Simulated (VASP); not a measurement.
# TaV2 (Fd-3m) in VASP: single point with r2SCAN

Aim: the single point of TaV2 with r2SCAN.

Everything below comes from runs of VASP 6.6.1. Logs are shortened: lines on timing, memory, paths and dates and some standing lists are left out, and cuts for length are marked.

**1. The cell of the first run**

The structure is cubic, space group Fd-3m (No. 227). The conventional cell has a = 7.162 Å, b = 7.162 Å, c = 7.162 Å, α = 90.00°, β = 90.00°, γ = 90.00°. Ta (site symmetry -43m) has 12 V at 2.97 Å and 4 Ta at 3.10 Å within 3.9 Å. Within 3.3 Å of V (site symmetry -3m) lie 6 V at 2.53 Å and 6 Ta at 2.97 Å.

**2. Single point, r2SCAN**

POSCAR reads:

```
TaV2
1.0
    0.0000000000      3.5811015700      3.5811015700
    3.5811015700      0.0000000000      3.5811015700
    3.5811015700      3.5811015700      0.0000000000
Ta V
2 4
Direct
    0.0000000000      0.0000000000      0.0000000000
    0.2500000000      0.2500000000      0.2500000000
    0.6250000000      0.6250000000      0.6250000000
    0.1250000000      0.6250000000      0.6250000000
    0.6250000000      0.6250000000      0.1250000000
    0.6250000000      0.1250000000      0.6250000000
```

INCAR.step1 reads:

```
ALGO = Normal
EDIFF = 1E-4
ENCUT = 520
GGA = PE
ISMEAR = -1
LASPH = True
LCHARG = False
LREAL = False
LWAVE = True
NBANDS = 46
NELM = 100
PREC = Accurate
SIGMA = 0.1
```

INCAR.step2 reads:

```
ALGO = Normal
EDIFF = 1E-7
ENCUT = 520
ISIF = 2
ISMEAR = -1
ISTART = 1
LASPH = True
LCHARG = False
LMIXTAU = True
LREAL = False
LWAVE = False
METAGGA = R2SCAN
NBANDS = 46
NELM = 100
PREC = Accurate
SIGMA = 0.1
```

KPOINTS reads:

```
k-points
0
Gamma
  8 8 8
```

Potentials or basis: VASP PAW PBE potentials, release 64 (Ta_pv, V_sv).

Launch:

```sh
> cat potpaw_PBE.64/Ta_pv/POTCAR potpaw_PBE.64/V_sv/POTCAR > POTCAR
> cp INCAR.step1 INCAR
> mpirun -np 1 vasp_std > vasp.out
> cp INCAR.step2 INCAR
> mpirun -np 1 vasp_std > vasp.out
```

OUTCAR:

```text
EDIFF = 1E-7
   ENCUT = 520
   ISIF = 2
   ISMEAR = -1
   ISTART = 1
   LASPH = True
   LREAL = False
   METAGGA = R2SCAN
   NELM = 100
   PREC = Accurate

 ion  position               nearest neighbor table
   1  0.000  0.000  0.000-   3 2.97   5 2.97   6 2.97   3 2.97   4 2.97   5 2.97   3 2.97   4 2.97
                             6 2.97   4 2.97   5 2.97   6 2.97   2 3.10   2 3.10   2 3.10   2 3.10
   2  0.250  0.250  0.250-   4 2.97   5 2.97   6 2.97   3 2.97   4 2.97   6 2.97   3 2.97   4 2.97
                             5 2.97   3 2.97   5 2.97   6 2.97   1 3.10   1 3.10   1 3.10   1 3.10
   3  0.625  0.625  0.625-   4 2.53   5 2.53   6 2.53   5 2.53   6 2.53   4 2.53   1 2.97   2 2.97
                             1 2.97   2 2.97   1 2.97   2 2.97
   4  0.125  0.625  0.625-   3 2.53   5 2.53   6 2.53   3 2.53   5 2.53   6 2.53   2 2.97   1 2.97
                             1 2.97   2 2.97   2 2.97   1 2.97
   5  0.625  0.625  0.125-   3 2.53   3 2.53   4 2.53   6 2.53   6 2.53   4 2.53   1 2.97   2 2.97
                             1 2.97   2 2.97   1 2.97   2 2.97
   6  0.625  0.125  0.625-   3 2.53   5 2.53   3 2.53   4 2.53   5 2.53   4 2.53   2 2.97   1 2.97
                             2 2.97   2 2.97   1 2.97   1 2.97

  LATTYP: Found a face centered cubic cell.
 ALAT       =     7.1622031400

  Lattice vectors:

 A1 = (   0.0000000000,   3.5811015700,   3.5811015700)
 A2 = (   3.5811015700,   0.0000000000,   3.5811015700)
 A3 = (   3.5811015700,   3.5811015700,   0.0000000000)

Analysis of symmetry for initial positions (statically):
=====================================================================
 Subroutine PRICEL returns:
 Original cell was already a primitive cell.

 Routine SETGRP: Setting up the symmetry group for a
 face centered cubic supercell.

 Subroutine GETGRP returns: Found 48 space group operations
 (whereof 24 operations were pure point group operations)
 out of a pool of 48 trial point group operations.

The static configuration has the point symmetry T_d .
 The point group associated with its full space group is O_h .

Analysis of symmetry for dynamics (positions and initial velocities):
=====================================================================
 Subroutine PRICEL returns:
 Original cell was already a primitive cell.

 Routine SETGRP: Setting up the symmetry group for a
 face centered cubic supercell.

 Subroutine GETGRP returns: Found 48 space group operations
 (whereof 24 operations were pure point group operations)
 out of a pool of 48 trial point group operations.

The dynamic configuration has the point symmetry T_d .
 The point group associated with its full space group is O_h .

 Subroutine INISYM returns: Found 48 space group operations
 (whereof 24 operations are pure point group operations),
 and found     1 'primitive' translations

----------------------------------------------------------------------------------------

                                     Primitive cell

  volume of cell :      91.8502

  direct lattice vectors                    reciprocal lattice vectors
     0.000000000  3.581101570  3.581101570    -0.139621843  0.139621843  0.139621843
     3.581101570  0.000000000  3.581101570     0.139621843 -0.139621843  0.139621843
     3.581101570  3.581101570  0.000000000     0.139621843  0.139621843 -0.139621843

  length of vectors
     5.064442409  5.064442409  5.064442409     0.241832125  0.241832125  0.241832125

  position of ions in fractional coordinates (direct lattice)
     0.000000000  0.000000000  0.000000000
     0.250000000  0.250000000  0.250000000
     0.625000000  0.625000000  0.625000000
     0.125000000  0.625000000  0.625000000
     0.625000000  0.625000000  0.125000000
     0.625000000  0.125000000  0.625000000

  ion indices of the primitive-cell ions
   primitive index   ion index
                 1           1
                 2           2
                 3           3
                 4           4
                 5           5
                 6           6

----------------------------------------------------------------------------------------

 KPOINTS: k-points

Automatic generation of k-mesh.
 Grid dimensions read from file:
 generate k-points for:    8    8    8

 Generating k-lattice:

  Cartesian coordinates                     Fractional coordinates (reciprocal lattice)
    -0.017452730  0.017452730  0.017452730     0.125000000  0.000000000  0.000000000
     0.017452730 -0.017452730  0.017452730     0.000000000  0.125000000  0.000000000
     0.017452730  0.017452730 -0.017452730     0.000000000  0.000000000  0.125000000

  Length of vectors
     0.030229016  0.030229016  0.030229016

  Shift w.r.t. Gamma in fractional coordinates (k-lattice)
     0.000000000  0.000000000  0.000000000

 Subroutine IBZKPT returns following result:
 ===========================================

 Found     29 irreducible k-points:

 Following reciprocal coordinates:
            Coordinates               Weight
  0.000000  0.000000  0.000000      1.000000
  0.125000  0.000000  0.000000      8.000000
  0.250000  0.000000  0.000000      8.000000
  0.375000  0.000000  0.000000      8.000000
  0.500000  0.000000  0.000000      4.000000
  0.125000  0.125000  0.000000      6.000000
[... 16 lines left out ...]
  0.500000  0.250000  0.125000     48.000000
 -0.375000  0.250000  0.125000     24.000000
 [... further k-points ...]
   k-points           NKPTS =     29   k-points in BZ     NKDIM =     29   number of bands    NBANDS=     46
   number of dos      NEDOS =    301   number of ions     NIONS =      6
   total plane-waves  NPLWV =  64000
   dimension x,y,z NGX =    40 NGY =   40 NGZ =   40
   dimension x,y,z NGXF=    80 NGYF=   80 NGZF=   80
   ions per type =               2   4
   NGX,Y,Z   is equivalent  to a cutoff of  13.13, 13.13, 13.13 a.u.
   NGXF,Y,Z  is equivalent  to a cutoff of  26.26, 26.26, 26.26 a.u.
 SYSTEM =  unknown system
   PREC   = accura    normal or accurate (medium, high low for compatibility)
   ISTART =      1    job   : 0-new  1-cont  2-samecut
   ICHARG =      0    charge: 1-file 2-atom 10-const
   ISPIN  =      1    spin polarized calculation?
   LNONCOLLINEAR =      F non collinear calculations
   LSORBIT =      F    spin-orbit coupling
   LASPH  =      T    aspherical Exc in radial PAW
   ENCUT  =  520.0 eV  38.22 Ry    6.18 a.u.   9.42  9.42  9.42*2*pi/ulx,y,z
   NELM   =    100;   NELMIN=  2; NELMDL=  0     # of ELM steps
   EDIFF  = 0.1E-06   stopping-criterion for ELM
   LREAL  =      F    real-space projection
   EDIFFG = 0.1E-05   stopping-criterion for IOM
   NSW    =      0    number of steps for IOM
   IBRION =     -1    ionic relax: 0-MD 1-quasi-New 2-CG
   NFREE  =      0    steps in history (QN), initial steepest desc. (CG)
   ISIF   =      2    stress and relaxation
   ISYM   =      2    0-nonsym 1-usesym 2-fastsym
   POTIM  = 0.5000    time-step for ionic-motion
   TEBEG  =    0.0;   TEEND  =   0.0 temperature during run
   PSTRESS=    0.0 pullay stress
   NELECT =      74.0000    total number of electrons
   NUPDOWN=      -1.0000    fix difference up-down
   EMIN   =  10.00;   EMAX   =-10.00  energy-range for DOS
   EFERMI =   0.00;   METHOD = LEGACY
   ISMEAR =    -1;   SIGMA  =   0.10  broadening in eV -4-tet -1-fermi 0-gaus
   EFERMI_NEDOS =   21; number of points for ismear=-14 and -15
   IALGO  =     38    algorithm
   IMIX   =      4    mixing-type and parameters
     AMIX     =   0.40;   BMIX     =  1.00
     AMIX_MAG =   1.60;   BMIX_MAG =  1.00
  volume/ion in A,a.u.               =      15.31       103.31
  Fermi-wavevector in a.u.,A,eV,Ry     =   1.523323  2.878664 31.572510  2.320514
  Thomas-Fermi vector in A             =   2.631782
   LORBIT       =      0    0 simple, 1 ext, 2 COOP (PROOUT), +10 PAW based schemes
   METAGGA = R2SCAN    functional components
   LHFCALC =     F    Hartree Fock is set to
   AEXX    =    0.0000 exact exchange contribution
   IVDW    =     0    specifies the selected vdW correction
   LEPSILON=     F    determine dielectric tensor
   LRPA    =     F    only Hartree local field effects (RPA)
 non-spin polarized calculation
  energy-cutoff  :      520.00
  volume of cell :       91.85
 maximum number of plane-waves:      2502
 NGX is ok and might be reduce to    40
   NGX = 19   NGY = 19   NGZ = 19

 number of electron      74.0000028 magnetization

 Free energy of the ion-electron system (eV)
  ---------------------------------------------------
  ext. energy  EPLUGINS =         0.00000000
  ---------------------------------------------------
  free energy    TOTEN  =      -154.51480097 eV

  energy without entropy =     -154.27331815  energy(sigma->0) =     -154.39405956

 E-fermi :   7.4993     XC(G=0): -13.8260

 val. band max:        7.4937966460   @ k =   0.5000   0.1250   0.0000
 cond. band min:       7.5043583053   @ k =  -0.3750   0.3750   0.1250
 fundamental gap:      0.0105616592
 Fermi energy:         7.4993332070

 k-point     1 :       0.0000    0.0000    0.0000
  band No.  band energies     occupation
      1     -58.6080      2.00000
      2     -58.3756      2.00000
      3     -58.3756      2.00000
      4     -58.3756      2.00000
      5     -32.0552      2.00000
      6     -31.5084      2.00000
[... 38 lines left out ...]
     45      10.0629      0.00000
     46      10.3485      0.00000

 k-point     2 :       0.1250    0.0000    0.0000
  band No.  band energies     occupation
      1     -58.6015      2.00000
      2     -58.3823      2.00000
      3     -58.3756      2.00000
      4     -58.3756      2.00000
      5     -32.0255      2.00000
      6     -31.4994      2.00000
[... 38 lines left out ...]
     45      10.0874      0.00000
     46      10.0874      0.00000

 k-point     3 :       0.2500    0.0000    0.0000
  band No.  band energies     occupation
      1     -58.5841      2.00000
      2     -58.4005      2.00000
      3     -58.3757      2.00000
      4     -58.3757      2.00000
      5     -31.9497      2.00000
      6     -31.4661      2.00000
[... 1018 lines left out ...]
     45      10.2584      0.00000
     46      10.5178      0.00000

 k-point    24 :      -0.3750    0.2500    0.1250
  band No.  band energies     occupation
      1     -58.5339      2.00000
      2     -58.4518      2.00000
      3     -58.3759      2.00000
      4     -58.3758      2.00000
      5     -31.7523      2.00000
      6     -31.4429      2.00000
[... 38 lines left out ...]
     45      10.3463      0.00000
     46      10.4616      0.00000

 [... further k-points ...]
[... 5 lines left out ...]
  --------------------------------------------------------------------------------------
  -------------------------------------------------------------------------------------
  Total       -2.4290928     -2.4290928     -2.4290928      0.0000000      0.0000000     -0.0000000
  in kB      -42.3715914    -42.3715914    -42.3715914      0.0000000      0.0000000     -0.0000000
  external PRESSURE =     -42.3715914 kB  Pullay stress =       0.0000000 kB

 VOLUME and BASIS-vectors are now :
 -----------------------------------------------------------------------------
  energy-cutoff  :      520.00
  volume of cell :       91.85
      direct lattice vectors                 reciprocal lattice vectors
     0.000000000  3.581101570  3.581101570    -0.139621843  0.139621843  0.139621843
     3.581101570  0.000000000  3.581101570     0.139621843 -0.139621843  0.139621843
     3.581101570  3.581101570  0.000000000     0.139621843  0.139621843 -0.139621843

 POSITION                                       TOTAL-FORCE (eV/Angst)
 -----------------------------------------------------------------------------------
      0.00000      0.00000      0.00000        -0.000000     -0.000000     -0.000000
      1.79055      1.79055      1.79055         0.000000      0.000000      0.000000
      4.47638      4.47638      4.47638         0.000000     -0.000000     -0.000000
      4.47638      2.68583      2.68583         0.000000     -0.000000     -0.000000
      2.68583      2.68583      4.47638         0.000000     -0.000000     -0.000000
      2.68583      4.47638      2.68583         0.000000     -0.000000     -0.000000
 -----------------------------------------------------------------------------------
    total drift:                                0.000000      0.000000      0.000000

  FREE ENERGIE OF THE ION-ELECTRON SYSTEM (eV)
  ---------------------------------------------------
  free  energy   TOTEN  =      -154.5148009670 eV

  energy  without entropy=     -154.2733181480  energy(sigma->0) =     -154.39405956
```

Run time: 23 min. Hardware: 1 thread of AMD EPYC 7R13, shared host; peak memory 0.28 GiB.

Results:

```
Free energy            : -154.5148 eV
Pressure               : -4.2 GPa
Band gap on the k mesh : zero (band 37 reaches 7.54 eV, above the bottom of band 38 at 7.31 eV)
```

Caveat: the PAW data sets were made with another functional, which shifts forces and pressure a little; spin-orbit coupling is left out, which moves the levels of the heavy elements.
